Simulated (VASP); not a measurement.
# LiPb3 (I4/mmm) in VASP: a series of runs

The runs below take LiPb3 through single point, with r2SCAN.

Everything below comes from runs of VASP 6.6.1. Logs are shortened: lines on timing, memory, paths and dates and some standing lists are left out, and cuts for length are marked.

### Step 1. The cell of the first run

Symmetry: I4/mmm, No. 139, tetragonal system. The conventional cell has a = 4.699 Å, b = 4.699 Å, c = 9.615 Å, α = 90.00°, β = 90.00°, γ = 90.00°. Within 4.4 Å of Li (site symmetry 4/mmm) lie 12 Pb at 3.32 to 3.36 Å. Within 4.4 Å of Pb (site symmetry -4m2) lie 8 Pb at 3.32 to 3.36 Å and 4 Li at 3.36 Å. Pb (site symmetry 4/mmm) has 4 Li at 3.32 Å and 8 Pb at 3.36 Å within 4.4 Å.

### Step 2. Single point, r2SCAN

File POSCAR:

```
LiPb3
1.0
   -2.3496350876      2.3496350876      4.8076885258
    2.3496350876     -2.3496350876      4.8076885258
    2.3496350876      2.3496350876     -4.8076885258
Li Pb
1 3
Direct
    0.0000000000      0.0000000000      0.0000000000
    0.7500000000      0.2500000000      0.5000000000
    0.2500000000      0.7500000000      0.5000000000
    0.5000000000      0.5000000000      0.0000000000
```

File INCAR.step1:

```
SYSTEM = LiPb3
PREC = Accurate
ENCUT = 520
ISMEAR = -1
SIGMA = 0.1
LREAL = .FALSE.
LASPH = .TRUE.
NELM = 80
NBANDS = 30
GGA = PE
ALGO = Normal
EDIFF = 1E-4
LWAVE = .TRUE.
LCHARG = .FALSE.
```

File INCAR.step2:

```
SYSTEM = LiPb3
PREC = Accurate
ENCUT = 520
EDIFF = 1E-6
ISMEAR = -1
SIGMA = 0.1
LREAL = .FALSE.
LASPH = .TRUE.
NELM = 80
ALGO = Normal
ISIF = 2
LWAVE = .FALSE.
LCHARG = .FALSE.
METAGGA = R2SCAN
LMIXTAU = .TRUE.
NBANDS = 30
ISTART = 1
```

File KPOINTS:

```
Automatic mesh
0
G
  7 7 7
  0 0 0
```

Potentials or basis: VASP PAW PBE potentials, release 64 (Li_sv, Pb_d).

Launch:

```bash
$ cat potpaw_PBE.64/Li_sv/POTCAR potpaw_PBE.64/Pb_d/POTCAR > POTCAR
$ cp INCAR.step1 INCAR
$ mpirun -np 1 vasp_std > vasp.out
$ cp INCAR.step2 INCAR
$ mpirun -np 1 vasp_std > vasp.out
```

OUTCAR:

```text
SYSTEM = LiPb3
   PREC = Accurate
   ENCUT = 520
   EDIFF = 1E-6
   ISMEAR = -1
   LREAL = .FALSE.
   LASPH = .TRUE.
   NELM = 80
   ISIF = 2
   METAGGA = R2SCAN
   ISTART = 1

 ion  position               nearest neighbor table
   1  0.000  0.000  0.000-   4 3.32   4 3.32   4 3.32   4 3.32   3 3.36   2 3.36   3 3.36   3 3.36
                             2 3.36   2 3.36   3 3.36   2 3.36
   2  0.750  0.250  0.500-   3 3.32   3 3.32   3 3.32   3 3.32   4 3.36   1 3.36   4 3.36   1 3.36
                             4 3.36   4 3.36   1 3.36   1 3.36
   3  0.250  0.750  0.500-   2 3.32   2 3.32   2 3.32   2 3.32   4 3.36   1 3.36   4 3.36   4 3.36
                             1 3.36   1 3.36   4 3.36   1 3.36
   4  0.500  0.500  0.000-   1 3.32   1 3.32   1 3.32   1 3.32   3 3.36   2 3.36   3 3.36   2 3.36
                             3 3.36   3 3.36   2 3.36   2 3.36

  LATTYP: Found a body centered tetragonal cell.
 ALAT       =     4.6992701752
 C/A-ratio  =     2.0461426335

  Lattice vectors:

 A1 = (  -2.3496350876,   2.3496350876,   4.8076885258)
 A2 = (   2.3496350876,  -2.3496350876,   4.8076885258)
 A3 = (   2.3496350876,   2.3496350876,  -4.8076885258)

Analysis of symmetry for initial positions (statically):
=====================================================================
 Subroutine PRICEL returns:
 Original cell was already a primitive cell.

 Routine SETGRP: Setting up the symmetry group for a
 body centered tetragonal supercell.

 Subroutine GETGRP returns: Found 16 space group operations
 (whereof 16 operations were pure point group operations)
 out of a pool of 16 trial point group operations.

The static configuration has the point symmetry D_4h.

Analysis of symmetry for dynamics (positions and initial velocities):
=====================================================================
 Subroutine PRICEL returns:
 Original cell was already a primitive cell.

 Routine SETGRP: Setting up the symmetry group for a
 body centered tetragonal supercell.

 Subroutine GETGRP returns: Found 16 space group operations
 (whereof 16 operations were pure point group operations)
 out of a pool of 16 trial point group operations.

The dynamic configuration has the point symmetry D_4h.

 Subroutine INISYM returns: Found 16 space group operations
 (whereof 16 operations are pure point group operations),
 and found     1 'primitive' translations

[... 96 lines left out ...]
   ENCUT  =  520.0 eV  38.22 Ry    6.18 a.u.  10.87 10.87 10.87*2*pi/ulx,y,z
   NELM   =     80;   NELMIN=  2; NELMDL=  0     # of ELM steps
   EDIFF  = 0.1E-05   stopping-criterion for ELM
   LREAL  =      F    real-space projection
   EDIFFG = 0.1E-04   stopping-criterion for IOM
   NSW    =      0    number of steps for IOM
   IBRION =     -1    ionic relax: 0-MD 1-quasi-New 2-CG
   NFREE  =      0    steps in history (QN), initial steepest desc. (CG)
   ISIF   =      2    stress and relaxation
   ISYM   =      2    0-nonsym 1-usesym 2-fastsym
   POTIM  = 0.5000    time-step for ionic-motion
   TEBEG  =    0.0;   TEEND  =   0.0 temperature during run
   PSTRESS=    0.0 pullay stress
   NELECT =      45.0000    total number of electrons
   NUPDOWN=      -1.0000    fix difference up-down
   EMIN   =  10.00;   EMAX   =-10.00  energy-range for DOS
   EFERMI =   0.00;   METHOD = LEGACY
   ISMEAR =    -1;   SIGMA  =   0.10  broadening in eV -4-tet -1-fermi 0-gaus
   EFERMI_NEDOS =   21; number of points for ismear=-14 and -15
   IALGO  =     38    algorithm
   IMIX   =      4    mixing-type and parameters
     AMIX     =   0.40;   BMIX     =  1.00
     AMIX_MAG =   1.60;   BMIX_MAG =  1.00
  volume/ion in A,a.u.               =      26.54       179.12
  Fermi-wavevector in a.u.,A,eV,Ry     =   1.229740  2.323872 20.575551  1.512260
  Thomas-Fermi vector in A             =   2.364616
   LORBIT       =      0    0 simple, 1 ext, 2 COOP (PROOUT), +10 PAW based schemes
   METAGGA = R2SCAN    functional components
   LHFCALC =     F    Hartree Fock is set to
   AEXX    =    0.0000 exact exchange contribution
   IVDW    =     0    specifies the selected vdW correction
   LEPSILON=     F    determine dielectric tensor
   LRPA    =     F    only Hartree local field effects (RPA)
 non-spin polarized calculation
  energy-cutoff  :      520.00
  volume of cell :      106.17
 maximum number of plane-waves:      2870
 NGX is ok and might be reduce to    48
   NGX = 21   NGY = 21   NGZ = 21

 number of electron      45.0000008 magnetization

 Free energy of the ion-electron system (eV)
  ---------------------------------------------------
  ext. energy  EPLUGINS =         0.00000000
  ---------------------------------------------------
  free energy    TOTEN  =      -171.79076606 eV

  energy without entropy =     -171.73903524  energy(sigma->0) =     -171.76490065

 E-fermi :   6.5943     XC(G=0): -10.5077

 val. band max:        6.5745371844   @ k =  -0.4286   0.4286   0.2857
 cond. band min:       6.6423531442   @ k =  -0.4286   0.4286   0.0000
 fundamental gap:      0.0678159597
 Fermi energy:         6.5943384916

 k-point     1 :       0.0000    0.0000    0.0000
  band No.  band energies     occupation
      1     -42.6375      2.00000
      2     -11.3471      2.00000
      3     -11.2007      2.00000
      4     -11.1690      2.00000
      5     -11.1449      2.00000
      6     -11.1449      2.00000
[... 781 lines left out ...]
     29      12.3912      0.00000
     30      14.3504      0.00000

 [... further k-points ...]

------------------------ aborting loop because EDIFF is reached ----------------------------------------

  FORCE on cell =-STRESS in cart. coord.  units (eV):
  Direction    XX          YY          ZZ          XY          YZ          ZX
  --------------------------------------------------------------------------------------
  -------------------------------------------------------------------------------------
  Total        1.4981137      1.4981137      1.4060837      0.0000000      0.0000000      0.0000000
  in kB       22.6077947     22.6077947     21.2189855      0.0000000      0.0000000      0.0000000
  external PRESSURE =      22.1448583 kB  Pullay stress =       0.0000000 kB

 VOLUME and BASIS-vectors are now :
 -----------------------------------------------------------------------------
  energy-cutoff  :      520.00
  volume of cell :      106.17
      direct lattice vectors                 reciprocal lattice vectors
    -2.349635088  2.349635088  4.807688526     0.000000000  0.212799001  0.104000082
     2.349635088 -2.349635088  4.807688526     0.212799001  0.000000000  0.104000082
     2.349635088  2.349635088 -4.807688526     0.212799001  0.212799001  0.000000000

 POSITION                                       TOTAL-FORCE (eV/Angst)
 -----------------------------------------------------------------------------------
      0.00000      0.00000      0.00000        -0.000000      0.000000      0.000000
     -0.00000      2.34964      2.40384         0.000000      0.000000      0.000000
      2.34964     -0.00000      2.40384        -0.000000     -0.000000     -0.000000
      0.00000      0.00000      4.80769        -0.000000      0.000000      0.000000
 -----------------------------------------------------------------------------------
    total drift:                                0.000000     -0.000000      0.000000

  FREE ENERGIE OF THE ION-ELECTRON SYSTEM (eV)
  ---------------------------------------------------
  free  energy   TOTEN  =      -171.7907660566 eV

  energy  without entropy=     -171.7390352411  energy(sigma->0) =     -171.76490065
```

OSZICAR.step1:

```text
N       E                     dE             d eps       ncg     rms          rms(c)
DAV:   1     0.502741596650E+03    0.50274E+03   -0.21116E+04  2400   0.175E+03
DAV:   2     0.302352343265E+02   -0.47251E+03   -0.46285E+03  2418   0.460E+02
DAV:   3    -0.107104186024E+02   -0.40946E+02   -0.40112E+02  2976   0.169E+02
DAV:   4    -0.129832952954E+02   -0.22729E+01   -0.22546E+01  4080   0.402E+01
DAV:   5    -0.130780215187E+02   -0.94726E-01   -0.94671E-01  3706   0.556E+00    0.145E+00
DAV:   6    -0.130271234058E+02    0.50898E-01   -0.96182E-02  3372   0.373E+00    0.722E-01
DAV:   7    -0.130145630556E+02    0.12560E-01   -0.34078E-02  3194   0.208E+00    0.210E-01
DAV:   8    -0.130138593750E+02    0.70368E-03   -0.27806E-03  4026   0.560E-01    0.340E-02
DAV:   9    -0.130138548726E+02    0.45024E-05   -0.99460E-05  2238   0.732E-02
   1 F= -.13013855E+02 E0= -.12987387E+02  d E =-.529364E-01
```

Wall time 16 min (1 thread of Oxide Virtual Turin-like, shared host); peak memory 0.38 GiB.

What came out:

```yaml
Free_energy: -171.7908 eV
Band_gap_on_the_k_mesh: zero (an odd number of electrons rules out a gap without spin polarisation)
```

Levels at points of the mesh, in eV from the Fermi level:
```tsv
k point	band 18	band 19	band 20	band 21	band 22	band 23	band 24	band 25	band 26	band 27
(0.00, 0.00, 0.00)	-6.64	-6.26	-3.24	-1.56	-1.56	-0.08	-0.08	0.70	1.96	3.16
```

Caveat: the cutoff is under 1.25 times the usual one of these potentials, so pressure, stress and relaxed cells hold a basis-set (Pulay) error; the PAW data sets were made with another functional, which shifts forces and pressure a little; spin-orbit coupling is left out, which moves the levels of the heavy elements.

### Step 3. Single point, r2SCAN

This run uses another cell than the first one, of 27.38 Å³/atom.

File POSCAR:

```
LiPb3
1.0
   -2.3741122146      2.3741122146      4.8577722191
    2.3741122146     -2.3741122146      4.8577722191
    2.3741122146      2.3741122146     -4.8577722191
Li Pb
1 3
Direct
    0.0000000000      0.0000000000      0.0000000000
    0.7500000000      0.2500000000      0.5000000000
    0.2500000000      0.7500000000      0.5000000000
    0.5000000000      0.5000000000      0.0000000000
```

File INCAR.step1:

```
SYSTEM = LiPb3
  PREC = Accurate
  ENCUT = 520
  ISMEAR = -1
  SIGMA = 0.1
  LREAL = .FALSE.
  LASPH = .TRUE.
  NELM = 100
  NBANDS = 30
  GGA = PE
  ALGO = Normal
  EDIFF = 1E-4
  LWAVE = .TRUE.
  LCHARG = .FALSE.
```

File INCAR.step2:

```
SYSTEM = LiPb3
  PREC = Accurate
  ENCUT = 520
  EDIFF = 1E-6
  ISMEAR = -1
  SIGMA = 0.1
  LREAL = .FALSE.
  LASPH = .TRUE.
  NELM = 100
  ALGO = Normal
  ISIF = 2
  LWAVE = .FALSE.
  LCHARG = .TRUE.
  METAGGA = R2SCAN
  LMIXTAU = .TRUE.
  LELF = .TRUE.
  LVHAR = .TRUE.
  NBANDS = 30
  ISTART = 1
```

KPOINTS is that of step 2.

Potentials or basis: VASP PAW PBE potentials, release 64 (Li_sv, Pb_d).

Launch:

```bash
$ cat potpaw_PBE.64/Li_sv/POTCAR potpaw_PBE.64/Pb_d/POTCAR > POTCAR
$ cp INCAR.step1 INCAR
$ mpirun -np 1 vasp_std > vasp.out
$ cp INCAR.step2 INCAR
$ mpirun -np 1 vasp_std > vasp.out
```

It took 13 min on 1 thread of Oxide Virtual Turin-like, shared host; peak memory 0.38 GiB.

It converged, with:

* Free energy: -171.8238 eV
* Band gap on the k mesh: zero (an odd number of electrons rules out a gap without spin polarisation)

Levels at points of the mesh, in eV from the Fermi level:
| k point | band 20 | band 21 | band 22 | band 23 | band 24 | band 25 |
| --- | --- | --- | --- | --- | --- | --- |
| (0.00, 0.00, 0.00) | -3.11 | -1.49 | -1.49 | -0.05 | -0.05 | 0.71 |

Caveat: the cutoff is under 1.25 times the usual one of these potentials, so pressure, stress and relaxed cells hold a basis-set (Pulay) error; the PAW data sets were made with another functional, which shifts forces and pressure a little; spin-orbit coupling is left out, which moves the levels of the heavy elements.

### Step 4. Single point, r2SCAN

This run uses another cell than the first one, of 28.22 Å³/atom.

File POSCAR:

```
LiPb3
1.0
   -2.3980947693      2.3980947693      4.9068439466
    2.3980947693     -2.3980947693      4.9068439466
    2.3980947693      2.3980947693     -4.9068439466
Li Pb
1 3
Direct
    0.0000000000      0.0000000000      0.0000000000
    0.7500000000      0.2500000000      0.5000000000
    0.2500000000      0.7500000000      0.5000000000
    0.5000000000      0.5000000000      0.0000000000
```

File INCAR.step1:

```
SYSTEM = LiPb3
ALGO     = Normal         ! electronic algorithm
EDIFF    = 1E-4           ! SCF threshold, eV
ENCUT    = 520            ! plane-wave cutoff, eV
GGA      = PE             ! functional
ISMEAR   = -1             ! smearing method
LASPH    = .True.         ! aspherical terms in the spheres
LCHARG   = .False.        ! write CHGCAR
LREAL    = .False.        ! projectors in reciprocal space
LWAVE    = .True.         ! write WAVECAR
NBANDS   = 30             ! bands
NELM     = 80             ! most SCF steps
PREC     = Accurate       ! precision mode
SIGMA    = 0.1            ! smearing width, eV
```

File INCAR.step2:

```
SYSTEM = LiPb3
ALGO     = Normal         ! electronic algorithm
EDIFF    = 1E-7           ! SCF threshold, eV
ENCUT    = 520            ! plane-wave cutoff, eV
ISIF     = 2              ! what is computed and relaxed
ISMEAR   = -1             ! smearing method
ISTART   = 1            
LASPH    = .True.         ! aspherical terms in the spheres
LCHARG   = .False.        ! write CHGCAR
LMIXTAU  = .True.       
LREAL    = .False.        ! projectors in reciprocal space
LWAVE    = .False.        ! write WAVECAR
METAGGA  = R2SCAN         ! meta-GGA
NBANDS   = 30             ! bands
NELM     = 80             ! most SCF steps
PREC     = Accurate       ! precision mode
SIGMA    = 0.1            ! smearing width, eV
```

File KPOINTS:

```
k-points
0
Gamma
  7 7 7
  0 0 0
```

Launch:

```bash
$ cat potpaw_PBE.64/Li_sv/POTCAR potpaw_PBE.64/Pb_d/POTCAR > POTCAR
$ cp INCAR.step1 INCAR
$ mpirun -np 1 vasp_std > vasp.out
$ cp INCAR.step2 INCAR
$ mpirun -np 1 vasp_std > vasp.out
```

Run time: 27 min. Hardware: 1 thread of Oxide Virtual Turin-like, shared host; peak memory 0.38 GiB.

Results (log left out):

```yaml
Free_energy: -171.8302 eV
Band_gap_on_the_k_mesh: zero (an odd number of electrons rules out a gap without spin polarisation)
```

Levels at points of the mesh, in eV from the Fermi level:
| k point | band 18 | band 19 | band 20 | band 21 | band 22 | band 23 | band 24 | band 25 | band 26 | band 27 |
| --- | --- | --- | --- | --- | --- | --- | --- | --- | --- | --- |
| (0.00, 0.00, 0.00) | -6.74 | -6.40 | -3.00 | -1.43 | -1.43 | -0.03 | -0.03 | 0.73 | 1.99 | 3.02 |

Caveat: the cutoff is under 1.25 times the usual one of these potentials, so pressure, stress and relaxed cells hold a basis-set (Pulay) error; the PAW data sets were made with another functional, which shifts forces and pressure a little; spin-orbit coupling is left out, which moves the levels of the heavy elements.

(Continued in part 2 of 2.)

The gap in the log of VASP goes by the Fermi energy; the results here count the filled bands.